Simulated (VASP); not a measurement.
# AlCuBr4 (P-42c) in VASP: single point with r2SCAN

Aim: the single point of AlCuBr4 with r2SCAN.

Everything below comes from runs of VASP 6.6.1. Logs are shortened: lines on timing, memory, paths and dates and some standing lists are left out, and cuts for length are marked.

## (1) The cell of the first run

Symmetry: P-42c, No. 112, tetragonal system. Conventional cell: a = 5.761 Å, b = 5.761 Å, c = 10.591 Å, α = 90.00°, β = 90.00°, γ = 90.00°. Within 3.1 Å of Al (site symmetry 222) lie 4 Br at 2.32 Å. Cu (site symmetry -4) has 4 Br at 2.46 Å within 3.2 Å. Within 3.1 Å of Br (site symmetry 1) lie 1 Al at 2.32 Å and 1 Cu at 2.46 Å.

## (2) Single point, r2SCAN

File POSCAR:

```
AlCuBr4
1.0
    5.7606300500      0.0000000000      0.0000000000
    0.0000000000      5.7606300500      0.0000000000
    0.0000000000      0.0000000000     10.5907223200
Al Cu Br
2 2 8
Direct
    0.5000000000      0.0000000000      0.2500000000
    0.0000000000      0.5000000000      0.7500000000
    0.5000000000      0.5000000000      0.5000000000
    0.5000000000      0.5000000000      0.0000000000
    0.7381878000      0.2320497700      0.3740811100
    0.2320497700      0.2618122000      0.6259188900
    0.2618122000      0.7679502300      0.3740811100
    0.7679502300      0.7381878000      0.6259188900
    0.7381878000      0.7679502300      0.1259188900
    0.2320497700      0.7381878000      0.8740811100
    0.2618122000      0.2320497700      0.1259188900
    0.7679502300      0.2618122000      0.8740811100
```

File INCAR.step1:

```
SYSTEM = AlCuBr4
PREC     = Accurate       ! precision mode
ENCUT    = 520            ! plane-wave cutoff, eV
ISMEAR   = -1             ! smearing method
SIGMA    = 0.02           ! smearing width, eV
LREAL    = .False.        ! projectors in reciprocal space
LASPH    = .True.         ! aspherical terms in the spheres
NELM     = 80             ! most SCF steps
NBANDS   = 54             ! bands
GGA      = PE             ! functional
ALGO     = Normal         ! electronic algorithm
EDIFF    = 1E-4           ! SCF threshold, eV
LWAVE    = .True.         ! write WAVECAR
LCHARG   = .False.        ! write CHGCAR
```

File INCAR.step2:

```
SYSTEM = AlCuBr4
PREC     = Accurate       ! precision mode
ENCUT    = 520            ! plane-wave cutoff, eV
EDIFF    = 1E-6           ! SCF threshold, eV
ISMEAR   = -1             ! smearing method
SIGMA    = 0.02           ! smearing width, eV
LREAL    = .False.        ! projectors in reciprocal space
LASPH    = .True.         ! aspherical terms in the spheres
NELM     = 80             ! most SCF steps
ALGO     = Normal         ! electronic algorithm
ISIF     = 2              ! what is computed and relaxed
LWAVE    = .False.        ! write WAVECAR
LCHARG   = .False.        ! write CHGCAR
METAGGA  = R2SCAN         ! meta-GGA
LMIXTAU  = .True.       
NBANDS   = 54             ! bands
ISTART   = 1
```

File KPOINTS:

```
Automatic mesh
0
Gamma
  6 6 4
  0 0 0
```

Potentials or basis: VASP PAW PBE potentials, release 64 (Al, Cu, Br).

Started as:

```console
cat potpaw_PBE.64/Al/POTCAR potpaw_PBE.64/Cu/POTCAR potpaw_PBE.64/Br/POTCAR > POTCAR
cp INCAR.step1 INCAR
mpirun -np 1 vasp_std > vasp.out
cp INCAR.step2 INCAR
mpirun -np 1 vasp_std > vasp.out
```

OUTCAR:

```text
SYSTEM = AlCuBr4
   PREC = Accurate
   ENCUT = 520
   EDIFF = 1E-6
   ISMEAR = -1
   LREAL = .False.
   LASPH = .True.
   NELM = 80
   ISIF = 2
   METAGGA = R2SCAN
   ISTART = 1

 ion  position               nearest neighbor table
   1  0.500  0.000  0.250-   5 2.32   7 2.32   9 2.32  11 2.32
   2  0.000  0.500  0.750-   6 2.32   8 2.32  10 2.32  12 2.32
   3  0.500  0.500  0.500-   5 2.46   6 2.46   7 2.46   8 2.46
   4  0.500  0.500  0.000-   9 2.46  10 2.46  11 2.46  12 2.46
   5  0.738  0.232  0.374-   1 2.32   3 2.46
   6  0.232  0.262  0.626-   2 2.32   3 2.46
   7  0.262  0.768  0.374-   1 2.32   3 2.46
   8  0.768  0.738  0.626-   2 2.32   3 2.46
   9  0.738  0.768  0.126-   1 2.32   4 2.46
  10  0.232  0.738  0.874-   2 2.32   4 2.46
  11  0.262  0.232  0.126-   1 2.32   4 2.46
  12  0.768  0.262  0.874-   2 2.32   4 2.46

  LATTYP: Found a simple tetragonal cell.
 ALAT       =     5.7606300500
 C/A-ratio  =     1.8384659713

  Lattice vectors:

 A1 = (   5.7606300500,   0.0000000000,   0.0000000000)
 A2 = (   0.0000000000,   5.7606300500,   0.0000000000)
 A3 = (   0.0000000000,   0.0000000000,  10.5907223200)

Analysis of symmetry for initial positions (statically):
=====================================================================
 Subroutine PRICEL returns:
 Original cell was already a primitive cell.

 Routine SETGRP: Setting up the symmetry group for a
 simple tetragonal supercell.

 Subroutine GETGRP returns: Found  8 space group operations
 (whereof  4 operations were pure point group operations)
 out of a pool of 16 trial point group operations.

The static configuration has the point symmetry S_4 .
 The point group associated with its full space group is D_2d.

Analysis of symmetry for dynamics (positions and initial velocities):
=====================================================================
 Subroutine PRICEL returns:
 Original cell was already a primitive cell.

 Routine SETGRP: Setting up the symmetry group for a
 simple tetragonal supercell.

 Subroutine GETGRP returns: Found  8 space group operations
 (whereof  4 operations were pure point group operations)
 out of a pool of 16 trial point group operations.

The dynamic configuration has the point symmetry S_4 .
 The point group associated with its full space group is D_2d.

 Subroutine INISYM returns: Found  8 space group operations
 (whereof  4 operations are pure point group operations),
 and found     1 'primitive' translations

----------------------------------------------------------------------------------------

                                     Primitive cell

  volume of cell :     351.4516

  direct lattice vectors                    reciprocal lattice vectors
     5.760630050  0.000000000  0.000000000     0.173592123  0.000000000  0.000000000
     0.000000000  5.760630050  0.000000000     0.000000000  0.173592123  0.000000000
     0.000000000  0.000000000 10.590722320     0.000000000  0.000000000  0.094422266

  length of vectors
     5.760630050  5.760630050 10.590722320     0.173592123  0.173592123  0.094422266

  position of ions in fractional coordinates (direct lattice)
     0.500000000  0.000000000  0.250000000
     0.000000000  0.500000000  0.750000000
     0.500000000  0.500000000  0.500000000
     0.500000000  0.500000000  0.000000000
     0.738187800  0.232049770  0.374081110
     0.232049770  0.261812200  0.625918890
     0.261812200  0.767950230  0.374081110
     0.767950230  0.738187800  0.625918890
     0.738187800  0.767950230  0.125918890
     0.232049770  0.738187800  0.874081110
     0.261812200  0.232049770  0.125918890
     0.767950230  0.261812200  0.874081110

  ion indices of the primitive-cell ions
   primitive index   ion index
                 1           1
                 2           2
                 3           3
                 4           4
                 5           5
                 6           6
                 7           7
                 8           8
                 9           9
                10          10
                11          11
                12          12

----------------------------------------------------------------------------------------

 KPOINTS: Automatic mesh

Automatic generation of k-mesh.
 Grid dimensions read from file:
 generate k-points for:    6    6    4

 Generating k-lattice:

  Cartesian coordinates                     Fractional coordinates (reciprocal lattice)
     0.028932020  0.000000000  0.000000000     0.166666667  0.000000000  0.000000000
     0.000000000  0.028932020  0.000000000     0.000000000  0.166666667  0.000000000
     0.000000000  0.000000000  0.023605566     0.000000000  0.000000000  0.250000000

  Length of vectors
     0.028932020  0.028932020  0.023605566

  Shift w.r.t. Gamma in fractional coordinates (k-lattice)
     0.000000000  0.000000000  0.000000000

 Subroutine IBZKPT returns following result:
 ===========================================

 Found     30 irreducible k-points:

 Following reciprocal coordinates:
            Coordinates               Weight
  0.000000  0.000000  0.000000      1.000000
  0.166667  0.000000  0.000000      4.000000
  0.333333  0.000000  0.000000      4.000000
  0.500000  0.000000  0.000000      2.000000
  0.166667  0.166667  0.000000      4.000000
  0.333333  0.166667  0.000000      8.000000
[... 16 lines left out ...]
  0.333333  0.000000  0.500000      4.000000
  0.500000  0.000000  0.500000      2.000000
 [... further k-points ...]
   k-points           NKPTS =     30   k-points in BZ     NKDIM =     30   number of bands    NBANDS=     54
   number of dos      NEDOS =    301   number of ions     NIONS =     12
   total plane-waves  NPLWV = 184320
   dimension x,y,z NGX =    48 NGY =   48 NGZ =   80
   dimension x,y,z NGXF=    96 NGYF=   96 NGZF=  160
   ions per type =               2   2   8
   NGX,Y,Z   is equivalent  to a cutoff of  13.85, 13.85, 12.56 a.u.
   NGXF,Y,Z  is equivalent  to a cutoff of  27.70, 27.70, 25.12 a.u.
 SYSTEM =  AlCuBr4
   PREC   = accura    normal or accurate (medium, high low for compatibility)
   ISTART =      1    job   : 0-new  1-cont  2-samecut
   ICHARG =      0    charge: 1-file 2-atom 10-const
   ISPIN  =      1    spin polarized calculation?
   LNONCOLLINEAR =      F non collinear calculations
   LSORBIT =      F    spin-orbit coupling
   LASPH  =      T    aspherical Exc in radial PAW
   ENCUT  =  520.0 eV  38.22 Ry    6.18 a.u.  10.71 10.71 19.69*2*pi/ulx,y,z
   NELM   =     80;   NELMIN=  2; NELMDL=  0     # of ELM steps
   EDIFF  = 0.1E-05   stopping-criterion for ELM
   LREAL  =      F    real-space projection
   EDIFFG = 0.1E-04   stopping-criterion for IOM
   NSW    =      0    number of steps for IOM
   IBRION =     -1    ionic relax: 0-MD 1-quasi-New 2-CG
   NFREE  =      0    steps in history (QN), initial steepest desc. (CG)
   ISIF   =      2    stress and relaxation
   ISYM   =      2    0-nonsym 1-usesym 2-fastsym
   POTIM  = 0.5000    time-step for ionic-motion
   TEBEG  =    0.0;   TEEND  =   0.0 temperature during run
   PSTRESS=    0.0 pullay stress
   NELECT =      84.0000    total number of electrons
   NUPDOWN=      -1.0000    fix difference up-down
   EMIN   =  10.00;   EMAX   =-10.00  energy-range for DOS
   EFERMI =   0.00;   METHOD = LEGACY
   ISMEAR =    -1;   SIGMA  =   0.02  broadening in eV -4-tet -1-fermi 0-gaus
   EFERMI_NEDOS =   21; number of points for ismear=-14 and -15
   IALGO  =     38    algorithm
   IMIX   =      4    mixing-type and parameters
     AMIX     =   0.40;   BMIX     =  1.00
     AMIX_MAG =   1.60;   BMIX_MAG =  1.00
  volume/ion in A,a.u.               =      29.29       197.64
  Fermi-wavevector in a.u.,A,eV,Ry     =   1.015967  1.919898 14.043771  1.032188
  Thomas-Fermi vector in A             =   2.149283
   LORBIT       =      0    0 simple, 1 ext, 2 COOP (PROOUT), +10 PAW based schemes
   METAGGA = R2SCAN    functional components
   LHFCALC =     F    Hartree Fock is set to
   AEXX    =    0.0000 exact exchange contribution
   IVDW    =     0    specifies the selected vdW correction
   LEPSILON=     F    determine dielectric tensor
   LRPA    =     F    only Hartree local field effects (RPA)
 non-spin polarized calculation
  energy-cutoff  :      520.00
  volume of cell :      351.45
 maximum number of plane-waves:      9507
 NGX is ok and might be reduce to    48
   NGX = 21   NGY = 21   NGZ = 39

 number of electron      84.0000011 magnetization

 Free energy of the ion-electron system (eV)
  ---------------------------------------------------
  ext. energy  EPLUGINS =         0.00000000
  ---------------------------------------------------
  free energy    TOTEN  =      -153.15847024 eV

  energy without entropy =     -153.15847024  energy(sigma->0) =     -153.15847024

 E-fermi :   1.5723     XC(G=0):  -8.4918

 val. band max:        1.1546005917   @ k =   0.5000   0.5000   0.0000
 cond. band min:       3.8426946144   @ k =   0.0000   0.0000   0.0000
 fundamental gap:      2.6880940227
 Fermi energy:         1.5722632650

 k-point     1 :       0.0000    0.0000    0.0000
  band No.  band energies     occupation
      1     -15.1116      2.00000
      2     -14.8524      2.00000
      3     -14.6219      2.00000
      4     -14.4058      2.00000
      5     -14.4058      2.00000
      6     -14.3967      2.00000
[... 46 lines left out ...]
     53       7.0267      0.00000
     54       7.6731      0.00000

 k-point     2 :       0.1667    0.0000    0.0000
  band No.  band energies     occupation
      1     -15.0786      2.00000
      2     -14.8416      2.00000
      3     -14.6071      2.00000
      4     -14.4366      2.00000
      5     -14.4175      2.00000
      6     -14.4124      2.00000
[... 46 lines left out ...]
     53       7.2196      0.00000
     54       7.6614      0.00000

 k-point     3 :       0.3333    0.0000    0.0000
  band No.  band energies     occupation
      1     -14.9907      2.00000
      2     -14.8317      2.00000
      3     -14.5677      2.00000
      4     -14.4999      2.00000
      5     -14.4674      2.00000
      6     -14.4494      2.00000
[... 46 lines left out ...]
     53       7.5275      0.00000
     54       7.8829      0.00000
[... 1084 lines left out ...]
 k-point    23 :       0.3333    0.0000    0.5000
  band No.  band energies     occupation
      1     -14.9311      2.00000
      2     -14.9188      2.00000
      3     -14.5374      2.00000
      4     -14.5145      2.00000
      5     -14.4258      2.00000
      6     -14.4078      2.00000
[... 46 lines left out ...]
     53       7.7559      0.00000
     54       7.8533      0.00000

 k-point    24 :       0.5000    0.0000    0.5000
  band No.  band energies     occupation
      1     -14.8917      2.00000
      2     -14.8697      2.00000
      3     -14.5903      2.00000
      4     -14.5572      2.00000
      5     -14.4260      2.00000
      6     -14.4068      2.00000
[... 46 lines left out ...]
     53       7.5149      0.00000
     54       8.1631      0.00000

 [... further k-points ...]
[... 5 lines left out ...]
  --------------------------------------------------------------------------------------
  -------------------------------------------------------------------------------------
  Total       -0.1849969     -0.1849969     -0.2386010      0.0000000      0.0000000      0.0000000
  in kB       -0.8433533     -0.8433533     -1.0877206      0.0000000      0.0000000      0.0000000
  external PRESSURE =      -0.9248091 kB  Pullay stress =       0.0000000 kB

 VOLUME and BASIS-vectors are now :
 -----------------------------------------------------------------------------
  energy-cutoff  :      520.00
  volume of cell :      351.45
      direct lattice vectors                 reciprocal lattice vectors
     5.760630050  0.000000000  0.000000000     0.173592123  0.000000000  0.000000000
     0.000000000  5.760630050  0.000000000     0.000000000  0.173592123  0.000000000
     0.000000000  0.000000000 10.590722320     0.000000000  0.000000000  0.094422266

 POSITION                                       TOTAL-FORCE (eV/Angst)
 -----------------------------------------------------------------------------------
      2.88032      0.00000      2.64768         0.000000     -0.000000     -0.000000
      0.00000      2.88032      7.94304         0.000000     -0.000000     -0.000000
      2.88032      2.88032      5.29536         0.000000     -0.000000     -0.000000
      2.88032      2.88032      0.00000         0.000000     -0.000000     -0.000000
      4.25243      1.33675      3.96179        -0.018119     -0.022724     -0.024007
      1.33675      1.50820      6.62893        -0.022724      0.018119      0.024007
      1.50820      4.42388      3.96179         0.018119      0.022724     -0.024007
      4.42388      4.25243      6.62893         0.022724     -0.018119      0.024007
      4.25243      4.42388      1.33357        -0.018119      0.022724      0.024007
      1.33675      4.25243      9.25715        -0.022724     -0.018119     -0.024007
      1.50820      1.33675      1.33357         0.018119     -0.022724      0.024007
      4.42388      1.50820      9.25715         0.022724      0.018119     -0.024007
 -----------------------------------------------------------------------------------
    total drift:                                0.000000      0.000000      0.000000

  FREE ENERGIE OF THE ION-ELECTRON SYSTEM (eV)
  ---------------------------------------------------
  free  energy   TOTEN  =      -153.1584702370 eV

  energy  without entropy=     -153.1584702370  energy(sigma->0) =     -153.15847024
```

It took 59 min on 1 thread of Oxide Virtual Turin-like, shared host; peak memory 0.74 GiB.

What came out:

| Item | Value |
| --- | --- |
| Free energy | -153.1585 eV |
| Pressure | -0.1 GPa |
| Largest force | 0.038 eV/Å |
| Band gap on the k mesh | 2.69 eV (least direct gap 2.81 eV) |

Forces in eV/Å, atoms in the order of the input:
```
Al   0.000  0.000  0.000
Al   0.000  0.000  0.000
Cu   0.000  0.000  0.000
Cu   0.000  0.000  0.000
Br  -0.018 -0.023 -0.024
Br  -0.023  0.018  0.024
Br   0.018  0.023 -0.024
Br   0.023 -0.018  0.024
Br  -0.018  0.023  0.024
Br  -0.023 -0.018 -0.024
Br   0.018 -0.023  0.024
Br   0.023  0.018 -0.024
```

Levels at points of the mesh, in eV from the valence-band top:
```
           k point  band 39  band 40  band 41  band 42  band 43  band 44  band 45  band 46
(0.00, 0.00, 0.00)    -0.27    -0.16    -0.16    -0.12     2.69     4.12     4.13     4.13
(0.50, 0.00, 0.00)    -0.25    -0.24    -0.16    -0.14     4.19     4.26     4.72     4.78
(0.50, 0.50, 0.00)    -0.23    -0.14    -0.14     0.00     3.75     3.86     3.86     5.45
(0.00, 0.00, 0.50)    -0.22    -0.22    -0.21    -0.21     3.51     3.51     4.56     4.56
(0.50, 0.00, 0.50)    -0.27    -0.22    -0.19    -0.13     4.09     4.33     4.83     5.05
(0.50, 0.50, 0.50)    -0.21    -0.21    -0.13    -0.13     3.91     3.91     4.47     4.47
```

Caveat: the PAW data sets were made with another functional, which shifts forces and pressure a little. r2SCAN opens gaps a little over a GGA but as a rule still falls short of measured ones.
